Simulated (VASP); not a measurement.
# La3In (Pm-3m) in VASP: notebook

Runs on La3In. Level: r2SCAN. Tasks: single point.

Program: VASP 6.6.1. These are calculated values, not measurements. Logs are shortened: lines on timing, memory, paths and dates and some standing lists are left out, and cuts for length are marked.

## 1. The cell of the first run

The structure is cubic, space group Pm-3m (No. 221). Conventional cell: a = 4.897 Å, b = 4.897 Å, c = 4.897 Å, α = 90.00°, β = 90.00°, γ = 90.00°. La (site symmetry 4/mmm) has 8 La at 3.46 Å and 4 In at 3.46 Å within 4.6 Å. Within 4.6 Å of In (site symmetry m-3m) lie 12 La at 3.46 Å.

## 2. Single point, r2SCAN

POSCAR reads:

```
La3In
1.0
    4.8968310939      0.0000000000      0.0000000000
    0.0000000000      4.8968310939      0.0000000000
    0.0000000000      0.0000000000      4.8968310939
La In
3 1
Direct
    0.0000000000      0.5000000000      0.5000000000
    0.5000000000      0.0000000000      0.5000000000
    0.5000000000      0.5000000000      0.0000000000
    0.0000000000      0.0000000000      0.0000000000
```

INCAR.step1 reads:

```
SYSTEM = La3In
  ALGO = Normal
  EDIFF = 1E-4
  ENCUT = 520
  GGA = PE
  ISMEAR = 1
  LASPH = .True.
  LCHARG = .False.
  LREAL = .False.
  LWAVE = .True.
  NBANDS = 31
  NELM = 80
  PREC = Accurate
  SIGMA = 0.1
```

INCAR.step2 reads:

```
SYSTEM = La3In
  ALGO = Normal
  EDIFF = 1E-6
  ENCUT = 520
  ISIF = 2
  ISMEAR = 1
  ISTART = 1
  LASPH = .True.
  LCHARG = .False.
  LMIXTAU = .True.
  LREAL = .False.
  LWAVE = .False.
  METAGGA = R2SCAN
  NBANDS = 31
  NELM = 80
  PREC = Accurate
  SIGMA = 0.1
```

KPOINTS reads:

```
k-points
0
Gamma
  5 5 5
  0 0 0
```

Potentials or basis: VASP PAW PBE potentials, release 64 (La, In_d).

The run is started by

```console
> cat potpaw_PBE.64/La/POTCAR potpaw_PBE.64/In_d/POTCAR > POTCAR
> cp INCAR.step1 INCAR
> mpirun -np 1 vasp_std > vasp.out
> cp INCAR.step2 INCAR
> mpirun -np 1 vasp_std > vasp.out
```

OUTCAR:

```text
SYSTEM = La3In
   EDIFF = 1E-6
   ENCUT = 520
   ISIF = 2
   ISMEAR = 1
   ISTART = 1
   LASPH = .True.
   LREAL = .False.
   METAGGA = R2SCAN
   NELM = 80
   PREC = Accurate

 ion  position               nearest neighbor table
   1  0.000  0.500  0.500-   2 3.46   3 3.46   4 3.46   3 3.46   4 3.46   2 3.46   4 3.46   4 3.46
                             2 3.46   3 3.46   3 3.46   2 3.46
   2  0.500  0.000  0.500-   1 3.46   3 3.46   4 3.46   3 3.46   4 3.46   1 3.46   3 3.46   3 3.46
                             1 3.46   4 3.46   4 3.46   1 3.46
   3  0.500  0.500  0.000-   1 3.46   2 3.46   4 3.46   1 3.46   2 3.46   2 3.46   4 3.46   2 3.46
                             1 3.46   4 3.46   1 3.46   4 3.46
   4  0.000  0.000  0.000-   1 3.46   2 3.46   3 3.46   1 3.46   2 3.46   1 3.46   3 3.46   1 3.46
                             2 3.46   3 3.46   2 3.46   3 3.46

  LATTYP: Found a simple cubic cell.
 ALAT       =     4.8968310939

  Lattice vectors:

 A1 = (   4.8968310939,   0.0000000000,   0.0000000000)
 A2 = (   0.0000000000,   4.8968310939,   0.0000000000)
 A3 = (   0.0000000000,   0.0000000000,   4.8968310939)

Analysis of symmetry for initial positions (statically):
=====================================================================
 Subroutine PRICEL returns:
 Original cell was already a primitive cell.

 Routine SETGRP: Setting up the symmetry group for a
 simple cubic supercell.

 Subroutine GETGRP returns: Found 48 space group operations
 (whereof 48 operations were pure point group operations)
 out of a pool of 48 trial point group operations.

The static configuration has the point symmetry O_h .

Analysis of symmetry for dynamics (positions and initial velocities):
=====================================================================
 Subroutine PRICEL returns:
 Original cell was already a primitive cell.

 Routine SETGRP: Setting up the symmetry group for a
 simple cubic supercell.

 Subroutine GETGRP returns: Found 48 space group operations
 (whereof 48 operations were pure point group operations)
 out of a pool of 48 trial point group operations.

The dynamic configuration has the point symmetry O_h .

 Subroutine INISYM returns: Found 48 space group operations
 (whereof 48 operations are pure point group operations),
 and found     1 'primitive' translations

----------------------------------------------------------------------------------------

                                     Primitive cell

  volume of cell :     117.4209

  direct lattice vectors                    reciprocal lattice vectors
     4.896831094  0.000000000  0.000000000     0.204213701  0.000000000  0.000000000
     0.000000000  4.896831094  0.000000000     0.000000000  0.204213701  0.000000000
     0.000000000  0.000000000  4.896831094     0.000000000  0.000000000  0.204213701

  length of vectors
     4.896831094  4.896831094  4.896831094     0.204213701  0.204213701  0.204213701

  position of ions in fractional coordinates (direct lattice)
     0.000000000  0.500000000  0.500000000
     0.500000000  0.000000000  0.500000000
     0.500000000  0.500000000  0.000000000
     0.000000000  0.000000000  0.000000000

  ion indices of the primitive-cell ions
   primitive index   ion index
                 1           1
                 2           2
                 3           3
                 4           4

----------------------------------------------------------------------------------------

 KPOINTS: k-points

Automatic generation of k-mesh.
 Grid dimensions read from file:
 generate k-points for:    5    5    5

 Generating k-lattice:

  Cartesian coordinates                     Fractional coordinates (reciprocal lattice)
     0.040842740  0.000000000  0.000000000     0.200000000  0.000000000  0.000000000
     0.000000000  0.040842740  0.000000000     0.000000000  0.200000000  0.000000000
     0.000000000  0.000000000  0.040842740     0.000000000  0.000000000  0.200000000

  Length of vectors
     0.040842740  0.040842740  0.040842740

  Shift w.r.t. Gamma in fractional coordinates (k-lattice)
     0.000000000  0.000000000  0.000000000

 Subroutine IBZKPT returns following result:
 ===========================================

 Found     10 irreducible k-points:

 Following reciprocal coordinates:
            Coordinates               Weight
  0.000000  0.000000  0.000000      1.000000
  0.200000  0.000000  0.000000      6.000000
  0.400000  0.000000  0.000000      6.000000
  0.200000  0.200000  0.000000     12.000000
  0.400000  0.200000  0.000000     24.000000
  0.400000  0.400000  0.000000     12.000000
  0.200000  0.200000  0.200000      8.000000
  0.400000  0.200000  0.200000     24.000000
  0.400000  0.400000  0.200000     24.000000
  0.400000  0.400000  0.400000      8.000000
   k-points           NKPTS =     10   k-points in BZ     NKDIM =     10   number of bands    NBANDS=     31
   number of dos      NEDOS =    301   number of ions     NIONS =      4
   total plane-waves  NPLWV =  46656
   dimension x,y,z NGX =    36 NGY =   36 NGZ =   36
   dimension x,y,z NGXF=    72 NGYF=   72 NGZF=   72
   ions per type =               3   1
   NGX,Y,Z   is equivalent  to a cutoff of  12.22, 12.22, 12.22 a.u.
   NGXF,Y,Z  is equivalent  to a cutoff of  24.44, 24.44, 24.44 a.u.
 SYSTEM =  La3In
   PREC   = accura    normal or accurate (medium, high low for compatibility)
   ISTART =      1    job   : 0-new  1-cont  2-samecut
   ICHARG =      0    charge: 1-file 2-atom 10-const
   ISPIN  =      1    spin polarized calculation?
   LNONCOLLINEAR =      F non collinear calculations
   LSORBIT =      F    spin-orbit coupling
   LASPH  =      T    aspherical Exc in radial PAW
   ENCUT  =  520.0 eV  38.22 Ry    6.18 a.u.   9.10  9.10  9.10*2*pi/ulx,y,z
   NELM   =     80;   NELMIN=  2; NELMDL=  0     # of ELM steps
   EDIFF  = 0.1E-05   stopping-criterion for ELM
   LREAL  =      F    real-space projection
[... 7 lines left out ...]
   TEBEG  =    0.0;   TEEND  =   0.0 temperature during run
   PSTRESS=    0.0 pullay stress
   NELECT =      46.0000    total number of electrons
   NUPDOWN=      -1.0000    fix difference up-down
   EMIN   =  10.00;   EMAX   =-10.00  energy-range for DOS
   EFERMI =   0.00;   METHOD = LEGACY
   ISMEAR =     1;   SIGMA  =   0.10  broadening in eV -4-tet -1-fermi 0-gaus
   EFERMI_NEDOS =   21; number of points for ismear=-14 and -15
   IALGO  =     38    algorithm
   IMIX   =      4    mixing-type and parameters
     AMIX     =   0.40;   BMIX     =  1.00
     AMIX_MAG =   1.60;   BMIX_MAG =  1.00
  volume/ion in A,a.u.               =      29.36       198.10
  Fermi-wavevector in a.u.,A,eV,Ry     =   1.197877  2.263660 19.523135  1.434910
  Thomas-Fermi vector in A             =   2.333781
   LORBIT       =      0    0 simple, 1 ext, 2 COOP (PROOUT), +10 PAW based schemes
   METAGGA = R2SCAN    functional components
   LHFCALC =     F    Hartree Fock is set to
   AEXX    =    0.0000 exact exchange contribution
   IVDW    =     0    specifies the selected vdW correction
   LEPSILON=     F    determine dielectric tensor
   LRPA    =     F    only Hartree local field effects (RPA)
 non-spin polarized calculation
 Methfessel and Paxton  Order N= 1 SIGMA  =   0.10
  energy-cutoff  :      520.00
  volume of cell :      117.42
 maximum number of plane-waves:      3174
   NGX = 19   NGY = 19   NGZ = 19

 number of electron      45.9999998 magnetization

 Free energy of the ion-electron system (eV)
  ---------------------------------------------------
  ext. energy  EPLUGINS =         0.00000000
  ---------------------------------------------------
  free energy    TOTEN  =      -113.14428185 eV

  energy without entropy =     -113.13634655  energy(sigma->0) =     -113.14163675

 E-fermi :   9.4967     XC(G=0): -11.1226

 val. band max:        9.4316754767   @ k =   0.4000   0.4000   0.2000
 cond. band min:       9.5113228117   @ k =   0.4000   0.2000   0.2000
 fundamental gap:      0.0796473350
 Fermi energy:         9.4967229097

 k-point     1 :       0.0000    0.0000    0.0000
  band No.  band energies     occupation
      1     -24.5775      2.00000
      2     -24.0745      2.00000
      3     -24.0745      2.00000
      4      -8.5992      2.00000
      5      -8.5992      2.00000
      6      -8.5992      2.00000
[... 23 lines left out ...]
     30      11.7780      0.00000
     31      11.7788      0.00000

 k-point     2 :       0.2000    0.0000    0.0000
  band No.  band energies     occupation
      1     -24.5367      2.00000
      2     -24.1181      2.00000
      3     -24.0735      2.00000
      4      -8.5170      2.00000
      5      -8.5170      2.00000
      6      -8.4723      2.00000
[... 23 lines left out ...]
     30      11.7827      0.00000
     31      11.7831      0.00000

 k-point     3 :       0.4000    0.0000    0.0000
  band No.  band energies     occupation
      1     -24.4410      2.00000
      2     -24.2186      2.00000
      3     -24.0719      2.00000
      4      -8.3422      2.00000
      5      -8.3422      2.00000
      6      -8.1127      2.00000
[... 23 lines left out ...]
     30      11.5630      0.00000
     31      11.5688      0.00000

 k-point     4 :       0.2000    0.2000    0.0000
  band No.  band energies     occupation
      1     -24.4987      2.00000
      2     -24.1335      2.00000
      3     -24.0969      2.00000
      4      -8.5948      2.00000
      5      -8.4308      2.00000
      6      -8.2249      2.00000
[... 23 lines left out ...]
     30      11.5852      0.00000
     31      11.8210      0.00000

 k-point     5 :       0.4000    0.2000    0.0000
  band No.  band energies     occupation
      1     -24.4082      2.00000
      2     -24.2180      2.00000
      3     -24.1043      2.00000
      4      -8.4816      2.00000
      5      -8.2416      2.00000
      6      -8.1038      2.00000
[... 23 lines left out ...]
     30      11.5849      0.00000
     31      11.6752      0.00000

 k-point     6 :       0.4000    0.4000    0.0000
  band No.  band energies     occupation
      1     -24.3262      2.00000
      2     -24.2265      2.00000
      3     -24.1762      2.00000
      4      -8.5544      2.00000
      5      -8.3964      2.00000
      6      -7.9899      2.00000
[... 23 lines left out ...]
     30      11.6391      0.00000
     31      11.6438      0.00000

 k-point     7 :       0.2000    0.2000    0.2000
  band No.  band energies     occupation
      1     -24.4640      2.00000
      2     -24.1324      2.00000
      3     -24.1324      2.00000
      4      -8.7227      2.00000
      5      -8.1858      2.00000
      6      -8.1858      2.00000
[... 23 lines left out ...]
     30      11.4965     -0.00000
     31      11.6054      0.00000

 k-point     8 :       0.4000    0.2000    0.2000
  band No.  band energies     occupation
      1     -24.3803      2.00000
      2     -24.2174      2.00000
      3     -24.1307      2.00000
      4      -8.7067      2.00000
      5      -8.1717      2.00000
      6      -8.1109      2.00000
[... 23 lines left out ...]
     30      11.5591      0.00000
     31      11.7173      0.00000

 k-point     9 :       0.4000    0.4000    0.2000
  band No.  band energies     occupation
      1     -24.3108      2.00000
      2     -24.2252      2.00000
      3     -24.1890      2.00000
      4      -8.8539      2.00000
      5      -8.4087      2.00000
      6      -8.1237      2.00000
[... 23 lines left out ...]
     30      11.5810      0.00000
     31      11.6861      0.00000

 k-point    10 :       0.4000    0.4000    0.4000
  band No.  band energies     occupation
      1     -24.2722      2.00000
      2     -24.2232      2.00000
      3     -24.2232      2.00000
      4      -9.1366      2.00000
      5      -8.4027      2.00000
      6      -8.3789      2.00000
[... 23 lines left out ...]
     30      11.6104      0.00000
     31      11.6333      0.00000

------------------------ aborting loop because EDIFF is reached ----------------------------------------

  FORCE on cell =-STRESS in cart. coord.  units (eV):
  Direction    XX          YY          ZZ          XY          YZ          ZX
  --------------------------------------------------------------------------------------
  -------------------------------------------------------------------------------------
  Total        3.8553240      3.8553240      3.8553240     -0.0000000      0.0000000     -0.0000000
  in kB       52.6048864     52.6048864     52.6048864     -0.0000000      0.0000000     -0.0000000
  external PRESSURE =      52.6048864 kB  Pullay stress =       0.0000000 kB

 VOLUME and BASIS-vectors are now :
 -----------------------------------------------------------------------------
  energy-cutoff  :      520.00
  volume of cell :      117.42
      direct lattice vectors                 reciprocal lattice vectors
     4.896831094  0.000000000  0.000000000     0.204213701  0.000000000  0.000000000
     0.000000000  4.896831094  0.000000000     0.000000000  0.204213701  0.000000000
     0.000000000  0.000000000  4.896831094     0.000000000  0.000000000  0.204213701

 POSITION                                       TOTAL-FORCE (eV/Angst)
 -----------------------------------------------------------------------------------
      0.00000      2.44842      2.44842         0.000000      0.000000      0.000000
      2.44842      0.00000      2.44842         0.000000      0.000000      0.000000
      2.44842      2.44842      0.00000         0.000000      0.000000      0.000000
      0.00000      0.00000      0.00000         0.000000      0.000000      0.000000
 -----------------------------------------------------------------------------------
    total drift:                                0.000000      0.000000      0.000000

  FREE ENERGIE OF THE ION-ELECTRON SYSTEM (eV)
  ---------------------------------------------------
  free  energy   TOTEN  =      -113.1442818487 eV

  energy  without entropy=     -113.1363465470  energy(sigma->0) =     -113.14163675
```

Run time: 77 s. Hardware: 1 thread of Intel Xeon 6975P-C (Granite Rapids), shared host; peak memory 0.24 GiB.

Results:

| Quantity | Value |
| --- | --- |
| Free energy | -113.1443 eV |
| Pressure | 5.3 GPa |
| Band gap on the k mesh | zero (bands 23 and 24 overlap by 1.26 eV) |

Caveat: the cell stands under pressure; the PAW data sets were made with another functional, which shifts forces and pressure a little; spin-orbit coupling is left out, which moves the levels of the heavy elements.

## 3. Single point, r2SCAN

This run uses another cell than the first one, of 30.69 Å³/atom.

POSCAR reads:

```
La3In
1.0
    4.9699289020      0.0000000000      0.0000000000
    0.0000000000      4.9699289020      0.0000000000
    0.0000000000      0.0000000000      4.9699289020
La In
3 1
Direct
    0.0000000000      0.5000000000      0.5000000000
    0.5000000000      0.0000000000      0.5000000000
    0.5000000000      0.5000000000      0.0000000000
    0.0000000000      0.0000000000      0.0000000000
```

INCAR.step1 reads:

```
ALGO = Normal ; EDIFF = 1E-4
ENCUT = 520 ; GGA = PE
ISMEAR = 1 ; LASPH = True
LCHARG = False ; LREAL = False
LWAVE = True ; NBANDS = 31
NELM = 100 ; PREC = Accurate
SIGMA = 0.1
```

INCAR.step2 reads:

```
ALGO = Normal ; EDIFF = 1E-7
ENCUT = 520 ; ISIF = 2
ISMEAR = 1 ; ISTART = 1
LASPH = True ; LCHARG = False
LMIXTAU = True ; LREAL = False
LWAVE = False ; METAGGA = R2SCAN
NBANDS = 31 ; NELM = 100
PREC = Accurate ; SIGMA = 0.1
```

KPOINTS reads:

```
k-points
0
Gamma
  5 5 5
```

Potentials or basis: VASP PAW PBE potentials, release 64 (La, In_d).

The run is started by

```console
> cat potpaw_PBE.64/La/POTCAR potpaw_PBE.64/In_d/POTCAR > POTCAR
> cp INCAR.step1 INCAR
> mpirun -np 1 vasp_std > vasp.out
> cp INCAR.step2 INCAR
> mpirun -np 1 vasp_std > vasp.out
```

Run time: 2.4 min. Hardware: 1 thread of Intel Xeon 6975P-C (Granite Rapids), shared host; peak memory 0.29 GiB.

Results (log left out):

```
Free energy            : -113.2822 eV
Pressure               : 2.9 GPa
Band gap on the k mesh : zero (bands 23 and 24 overlap by 1.19 eV)
```

Levels at points of the mesh, in eV from the Fermi level:
| k point | band 20 | band 21 | band 22 | band 23 | band 24 | band 25 | band 26 | band 27 |
| --- | --- | --- | --- | --- | --- | --- | --- | --- |
| (0.00, 0.00, 0.00) | -1.06 | -1.06 | -1.06 | -0.99 | -0.99 | 0.81 | 0.81 | 0.81 |

Caveat: the PAW data sets were made with another functional, which shifts forces and pressure a little; spin-orbit coupling is left out, which moves the levels of the heavy elements.

[end of part 1 of 2]

The gap in the log of VASP goes by the Fermi energy; the results here count the filled bands.